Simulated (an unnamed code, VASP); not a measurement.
## Cross-check of ZrO2 between VASP and the unnamed code

One calculation is typed for both programs; each brings its own data sets. How far apart do they land? The cell is taken from a series of runs on this material, whose earlier steps may have relaxed, scaled, displaced or heated it; both programs get it as it stands.

Main program and level: unnamed code; plane waves, with VASP 6.6.1 beside it; PBE.

## 1. Set-up

The structure is tetragonal, space group P4_2/nmc (No. 137). The conventional cell has a = 3.544 Å, b = 3.544 Å, c = 5.074 Å, α = 90.00°, β = 90.00°, γ = 90.00°. Nearest to O lie 4 Zr at 2.07 to 2.30 Å. Zr has 8 O at 2.07 to 2.30 Å nearest. Farther neighbours and most contacts between anions are not listed.

Coordinates:

```
O Zr
1.0
     3.54409    0.00000    0.00000
     0.00000    3.54409    0.00000
     0.00000    0.00000    5.07419
O Zr
4 2
Direct
  0.00000 0.50000 0.21195
  0.00000 0.50000 0.71195
  0.50000 0.00000 0.28805
  0.50000 0.00000 0.78805
  0.00000 0.00000 0.00000
  0.50000 0.50000 0.50000
```

## 2. VASP: zone-centre phonons, PBE

Second derivatives magnify differences that forces hide, and they need a tight electronic threshold.

Lines of VASP's logs that name or quote its potential files are left out.

Contents of INCAR:

```
SYSTEM = ZrO2
PREC = Accurate
ENCUT = 600
EDIFF = 1E-08
NELM = 120
ISMEAR = 0
SIGMA = 0.01
LREAL = .FALSE.
ALGO = Normal
GGA = PE
NBANDS = 30
LASPH = .TRUE.
LORBIT = 11
LWAVE = .FALSE.
LCHARG = .FALSE.
ISIF = 2
IBRION = 8
LEPSILON = .TRUE.
GGA_COMPAT = .FALSE.
EFERMI = MIDGAP
KPAR = 2
```

Contents of POSCAR:

```
ZrO2
1.0
    3.5440855728      0.0000000000      0.0000000000
    0.0000000000      3.5440855728      0.0000000000
    0.0000000000      0.0000000000      5.0741850318
O Zr
4 2
Direct
    0.0000000000      0.5000000000      0.2119525735
    0.0000000000      0.5000000000      0.7119525735
    0.5000000000      0.0000000000      0.2880474265
    0.5000000000      0.0000000000      0.7880474265
    0.0000000000      0.0000000000      0.0000000000
    0.5000000000      0.5000000000      0.5000000000
```

Contents of KPOINTS:

```
Automatic mesh
0
Gamma
8 8 6
0 0 0
```

PAW data sets: O and Zr_sv (PBE family, release 64).

Started as:

```sh
$ mpirun -np 2 vasp_std
```

Numbers of over 12 decimals in the logs are rounded to 6 here.

Output:

```text
[banner, memory and clock lines left out]
running    2 mpi-ranks, on    1 nodes
 distrk:  each k-point on    1 cores,    2 groups
 distr:  one band on    1 cores,    1 groups

 POSCAR found type information on POSCAR O Zr
 POSCAR found :  2 types and       6 ions
 LDA part: xc-table for (Slater+PW92), standard interpolation
 POSCAR, INCAR and KPOINTS ok, starting setup
 FFT: planning ... GRIDC
 FFT: planning ... GRID_SOFT
 FFT: planning ... GRID
 WAVECAR not read
 entering main loop
       N       E                     dE             d eps       ncg     rms          rms(c)
DAV:   1     0.488131461294E+03    0.48813E+03   -0.30231E+04  3600   0.185E+03
DAV:   2    -0.365294475201E+02   -0.52466E+03   -0.50406E+03  4640   0.464E+02
DAV:   3    -0.676634914307E+02   -0.31134E+02   -0.30987E+02  5266   0.110E+02
DAV:   4    -0.692064462195E+02   -0.15430E+01   -0.15414E+01  5330   0.195E+01
DAV:   5    -0.692372942292E+02   -0.30848E-01   -0.30846E-01  4640   0.257E+00    0.391E+01
DAV:   6    -0.569589952561E+02    0.12278E+02   -0.62364E+01  4282   0.510E+01    0.164E+01
DAV:   7    -0.570940774216E+02   -0.13508E+00   -0.41252E+00  5142   0.118E+01    0.922E+00
DAV:   8    -0.570824141165E+02    0.11663E-01   -0.41409E-01  4432   0.473E+00    0.917E-01
DAV:   9    -0.570744088873E+02    0.80052E-02   -0.10726E-01  4480   0.177E+00    0.510E-01
DAV:  10    -0.570752351738E+02   -0.82629E-03   -0.22583E-02  4024   0.116E+00    0.317E-01
DAV:  11    -0.570750292253E+02    0.20595E-03   -0.36411E-03  4246   0.447E-01    0.149E-01
DAV:  12    -0.570749961513E+02    0.33074E-04   -0.33045E-04  4292   0.128E-01    0.246E-02
DAV:  14    -0.570750005157E+02   -0.44155E-06   -0.14953E-06  4456   0.720E-03    0.337E-03
DAV:  15    -0.570750005873E+02   -0.71607E-07   -0.13097E-07  4420   0.231E-03    0.409E-04
DAV:  16    -0.570750006086E+02   -0.21298E-07   -0.69496E-09  2732   0.521E-04    0.459E-04
DAV:  17    -0.570750005924E+02    0.16201E-07   -0.64235E-09  2646   0.519E-04    0.903E-05
DAV:  18    -0.570750005977E+02   -0.52378E-08   -0.17067E-09  2490   0.265E-04
   1 F= -.57075001E+02 E0= -.57075001E+02  d E =0.000000E+00
 Linear response reoptimize wavefunctions to high precision
DAV:   1    -0.570750005951E+02    0.25375E-08   -0.48808E-10  2526   0.112E-04
DAV:   2    -0.570750005951E+02   -0.18190E-11   -0.24007E-10  2406   0.720E-05
 Linear response G [H, r] |phi>, progress :
  Direction:   1
       N       E                     dE             d eps       ncg     rms
RMM:   1    -0.188128542738E+03   -0.18813E+03    0.13495E+03  8022   0.191E+02
RMM:   2    -0.185530179670E+03    0.25984E+01   -0.61712E+01  6741   0.378E+01
RMM:   3    -0.188842783200E+03   -0.33126E+01   -0.19460E+01  8345   0.130E+01
RMM:   4    -0.189323859353E+03   -0.48108E+00   -0.28986E+00  8684   0.515E+00
RMM:   5    -0.189416702594E+03   -0.92843E-01   -0.49946E-01  8811   0.191E+00
RMM:   6    -0.189432047962E+03   -0.15345E-01   -0.10375E-01  8868   0.801E-01
RMM:   7    -0.189434850785E+03   -0.28028E-02   -0.15228E-02  8857   0.349E-01
RMM:   8    -0.189435406787E+03   -0.55600E-03   -0.78042E-03  9061   0.170E-01
RMM:   9    -0.189435578246E+03   -0.17146E-03   -0.12542E-03  9024   0.900E-02
RMM:  10    -0.189435615794E+03   -0.37548E-04   -0.17628E-03  9137   0.523E-02
RMM:  11    -0.189435629764E+03   -0.13970E-04   -0.83384E-04  9025   0.324E-02
RMM:  12    -0.189435634637E+03   -0.48725E-05   -0.64643E-04  8866   0.221E-02
RMM:  13    -0.189435634510E+03    0.12608E-06   -0.10762E-04  8788   0.167E-02
RMM:  14    -0.189435635231E+03   -0.72024E-06   -0.20371E-04  8586   0.138E-02
RMM:  15    -0.189435634849E+03    0.38184E-06   -0.11740E-04  8415   0.121E-02
RMM:  16    -0.189435634716E+03    0.13302E-06   -0.10520E-04  8127   0.113E-02
RMM:  17    -0.189435634061E+03    0.65518E-06   -0.22588E-05  7842   0.108E-02
RMM:  18    -0.189435634017E+03    0.43778E-07   -0.76793E-05  7584   0.105E-02
RMM:  19    -0.189435633887E+03    0.13038E-06    0.16500E-05  7378   0.103E-02
 Linear response G [H, r] |phi>, progress :
  Direction:   2
       N       E                     dE             d eps       ncg     rms
RMM:   1    -0.178979850189E+03   -0.17898E+03    0.14841E+03  7972   0.192E+02
RMM:   2    -0.180020870151E+03   -0.10410E+01   -0.69921E+01  6768   0.366E+01
RMM:   3    -0.183034067030E+03   -0.30132E+01   -0.16599E+01  7871   0.117E+01
RMM:   4    -0.183453259842E+03   -0.41919E+00   -0.28429E+00  8418   0.486E+00
RMM:   5    -0.183536449907E+03   -0.83190E-01   -0.50160E-01  8531   0.180E+00
RMM:   6    -0.183549404690E+03   -0.12955E-01   -0.10326E-01  8632   0.774E-01
RMM:   7    -0.183552111041E+03   -0.27064E-02   -0.27479E-02  8512   0.347E-01
RMM:   8    -0.183552636159E+03   -0.52512E-03   -0.50008E-03  8579   0.173E-01
RMM:   9    -0.183552831515E+03   -0.19536E-03   -0.86400E-03  8497   0.922E-02
RMM:  10    -0.183552874891E+03   -0.43376E-04   -0.41114E-03  8377   0.529E-02
[...]
RMM:   9    -0.373283854325E+00   -0.80714E-05   -0.93727E-06 19382   0.298E-03    0.422E-04
RMM:  10    -0.373285476826E+00   -0.16225E-05   -0.29603E-06 19120   0.151E-03    0.350E-04
RMM:  11    -0.373282621255E+00    0.28556E-05   -0.19659E-06 18329   0.933E-04    0.909E-05
RMM:  12    -0.373282717827E+00   -0.96572E-07   -0.13932E-06 20086   0.554E-04    0.880E-05
[...]
RMM:   7    -0.379453198632E+00    0.89019E-05   -0.34893E-05 13661   0.146E-02    0.534E-03
RMM:   8    -0.379448986369E+00    0.42123E-05   -0.24935E-05 13850   0.860E-03    0.867E-04
RMM:   9    -0.379451281911E+00   -0.22955E-05   -0.26784E-05 14917   0.399E-03    0.906E-04
RMM:  10    -0.379451839028E+00   -0.55712E-06   -0.10827E-05 14491   0.223E-03    0.257E-04
RMM:  11    -0.379451650187E+00    0.18884E-06   -0.10352E-05 15201   0.125E-03    0.978E-05
RMM:  12    -0.379451290838E+00    0.35935E-06   -0.85607E-06 15145   0.724E-04    0.749E-05
RMM:  13    -0.379450939232E+00    0.35161E-06   -0.48584E-06 15044   0.476E-04    0.329E-05
RMM:  14    -0.379450895255E+00    0.43977E-07   -0.31715E-06 14947   0.344E-04    0.161E-05
[...]
RMM:  18    -0.379450719969E+00    0.42879E-07   -0.11790E-06 14493   0.200E-04    0.577E-06
RMM:  19    -0.379450698974E+00    0.20995E-07   -0.78650E-07 14561   0.191E-04    0.857E-07
RMM:  20    -0.379450675061E+00    0.23913E-07   -0.52731E-07 15118   0.186E-04    0.707E-07
RMM:  21    -0.379450651653E+00    0.23408E-07   -0.28155E-07 13714   0.183E-04    0.126E-06
RMM:  22    -0.379450637118E+00    0.14535E-07   -0.14224E-07 13057   0.181E-04    0.740E-07
RMM:  23    -0.379450638030E+00   -0.91234E-09   -0.14422E-07 12317   0.180E-04    0.296E-07
RMM:  24    -0.379450634865E+00    0.31654E-08   -0.15924E-07 10757   0.180E-04    0.298E-07
RMM:  25    -0.379450630849E+00    0.40157E-08   -0.58118E-08 10390   0.179E-04    0.249E-07
 first order change of Fermi-energy   0.50898E+00
 force on displaced ion       1 direction 3 :   0.000   0.000 -14.715
 Born effective charge ion    1 direction 3 :   0.000   0.000  -2.605
 Linear response progress:
  Degree of freedom:   4/  5
       N       E                     dE             d eps       ncg     rms          rms(c)
RMM:   1    -0.740395358109E+00   -0.74040E+00    0.19865E+00  9588   0.106E+01
RMM:   2    -0.691799750753E+00    0.48596E-01   -0.15347E-01 12206   0.206E+00    0.265E-01
RMM:   3    -0.693769053344E+00   -0.19693E-02   -0.37156E-02 15345   0.631E-01    0.127E-01
RMM:   4    -0.695649556751E+00   -0.18805E-02   -0.11057E-02 18396   0.269E-01    0.624E-02
RMM:   5    -0.695969116731E+00   -0.31956E-03   -0.68580E-04 18610   0.958E-02    0.244E-02
RMM:   6    -0.695903934006E+00    0.65183E-04   -0.18845E-04 18902   0.477E-02    0.222E-03
RMM:   7    -0.695886973753E+00    0.16960E-04   -0.51524E-05 19405   0.227E-02    0.212E-03
RMM:   8    -0.695888048398E+00   -0.10746E-05   -0.27079E-05 19639   0.127E-02    0.863E-04
RMM:   9    -0.695896610024E+00   -0.85616E-05   -0.24832E-05 19767   0.754E-03    0.197E-04
RMM:  10    -0.695899573671E+00   -0.29636E-05   -0.14033E-05 20151   0.486E-03    0.301E-04
RMM:  11    -0.695900588400E+00   -0.10147E-05   -0.10873E-05 20330   0.327E-03    0.298E-04
RMM:  12    -0.695893762210E+00    0.68262E-05   -0.85798E-06 18732   0.262E-03    0.616E-04
RMM:  13    -0.695905241469E+00   -0.11479E-04   -0.71506E-06 16691   0.235E-03    0.100E-04
RMM:  14    -0.695906592264E+00   -0.13508E-05   -0.46380E-06 19726   0.157E-03    0.906E-05
[...]
RMM:  22    -0.695911387424E+00    0.22614E-06   -0.61590E-07 18281   0.422E-04    0.304E-05
RMM:  23    -0.695911555098E+00   -0.16767E-06   -0.52722E-07 18705   0.385E-04    0.309E-05
RMM:  24    -0.695911610867E+00   -0.55769E-07   -0.30790E-07 19991   0.355E-04    0.340E-05
RMM:  25    -0.695911543381E+00    0.67486E-07   -0.28598E-07 18579   0.332E-04    0.402E-05
RMM:  26    -0.695911870251E+00   -0.32687E-06   -0.11731E-07 18133   0.319E-04    0.326E-05
RMM:  27    -0.695912028723E+00   -0.15847E-06   -0.11393E-07 18305   0.300E-04    0.306E-05
RMM:  28    -0.695912114296E+00   -0.85573E-07   -0.25802E-08 18469   0.285E-04    0.303E-05
RMM:  29    -0.695912109251E+00    0.50443E-08   -0.64440E-09 17678   0.273E-04    0.325E-05
 first order change of Fermi-energy  -0.11392E-04
 force on displaced ion       5 direction 1 :  -9.977   0.000   0.001
 Born effective charge ion    5 direction 1 :   5.759   0.000   0.000
 Linear response progress:
  Degree of freedom:   5/  5
       N       E                     dE             d eps       ncg     rms          rms(c)
RMM:   1    -0.800673668213E+00   -0.80067E+00    0.19005E+00  7843   0.103E+01
RMM:   2    -0.755756996891E+00    0.44917E-01   -0.13151E-01  9405   0.203E+00    0.278E-01
RMM:   3    -0.757508127581E+00   -0.17511E-02   -0.42218E-02 12108   0.682E-01    0.157E-01
RMM:   4    -0.759774466550E+00   -0.22663E-02   -0.12856E-02 12775   0.336E-01    0.787E-02
RMM:   5    -0.760337740884E+00   -0.56327E-03   -0.94352E-04 14417   0.109E-01    0.497E-02
RMM:   6    -0.760584433332E+00   -0.24669E-03   -0.21050E-04 13119   0.616E-02    0.425E-03
RMM:   7    -0.760526833134E+00    0.57600E-04   -0.63987E-05 14717   0.271E-02    0.366E-03
RMM:   8    -0.760508697286E+00    0.18136E-04   -0.15126E-05 14887   0.134E-02    0.178E-03
RMM:   9    -0.760506718521E+00    0.19788E-05   -0.18198E-06 15220   0.667E-03    0.119E-03
RMM:  10    -0.760506225912E+00    0.49261E-06   -0.87774E-06 15094   0.386E-03    0.339E-04
RMM:  11    -0.760506826565E+00   -0.60065E-06   -0.31820E-06 15599   0.215E-03    0.728E-05
RMM:  12    -0.760505942683E+00    0.88388E-06   -0.36065E-06 15446   0.129E-03    0.761E-05
RMM:  13    -0.760505727514E+00    0.21517E-06   -0.94023E-07 15692   0.847E-04    0.521E-05
RMM:  14    -0.760505737499E+00   -0.99855E-08   -0.19857E-06 15875   0.585E-04    0.571E-05
[...]
RMM:  25    -0.760505409637E+00    0.10546E-08   -0.15536E-07 14554   0.176E-04    0.278E-06
RMM:  26    -0.760505412101E+00   -0.24634E-08   -0.38589E-07 13469   0.174E-04    0.168E-06
RMM:  27    -0.760505404980E+00    0.71203E-08   -0.11673E-07 13169   0.174E-04    0.112E-06
RMM:  28    -0.760505405460E+00   -0.47929E-09   -0.34520E-07 11814   0.173E-04    0.772E-07
RMM:  29    -0.760505405678E+00   -0.21789E-09   -0.12908E-07 12348   0.173E-04    0.476E-07
RMM:  30    -0.760505407314E+00   -0.16364E-08   -0.34236E-07 11066   0.172E-04    0.167E-07
RMM:  31    -0.760505405478E+00    0.18363E-08   -0.20055E-07 10919   0.172E-04    0.307E-07
RMM:  32    -0.760505404748E+00    0.72945E-09   -0.28393E-07 10175   0.172E-04    0.850E-08
 first order change of Fermi-energy  -0.19820E-04
 force on displaced ion       5 direction 3 :   0.000   0.000 -27.328
 Born effective charge ion    5 direction 3 :   0.000   0.000   5.209
 Born effective charges drift removed
 Linear response finished
```

(Continued in part 2 of 3.)

[Lines on the potential files, build, host, timing and source positions are cut from VASP's logs without a mark.]

[Logs are printed without paths, hosts, clocks, repeated set-up lines and the standing remarks that a program may print on its own settings, such as how far it seeks lower states.]

[Hosts, paths, dates, database ids (printed as entryN), source tags and the programs' standing remarks are cut or masked in the printed files.]

[VASP runs that did not converge can be left out without a line of their own.]
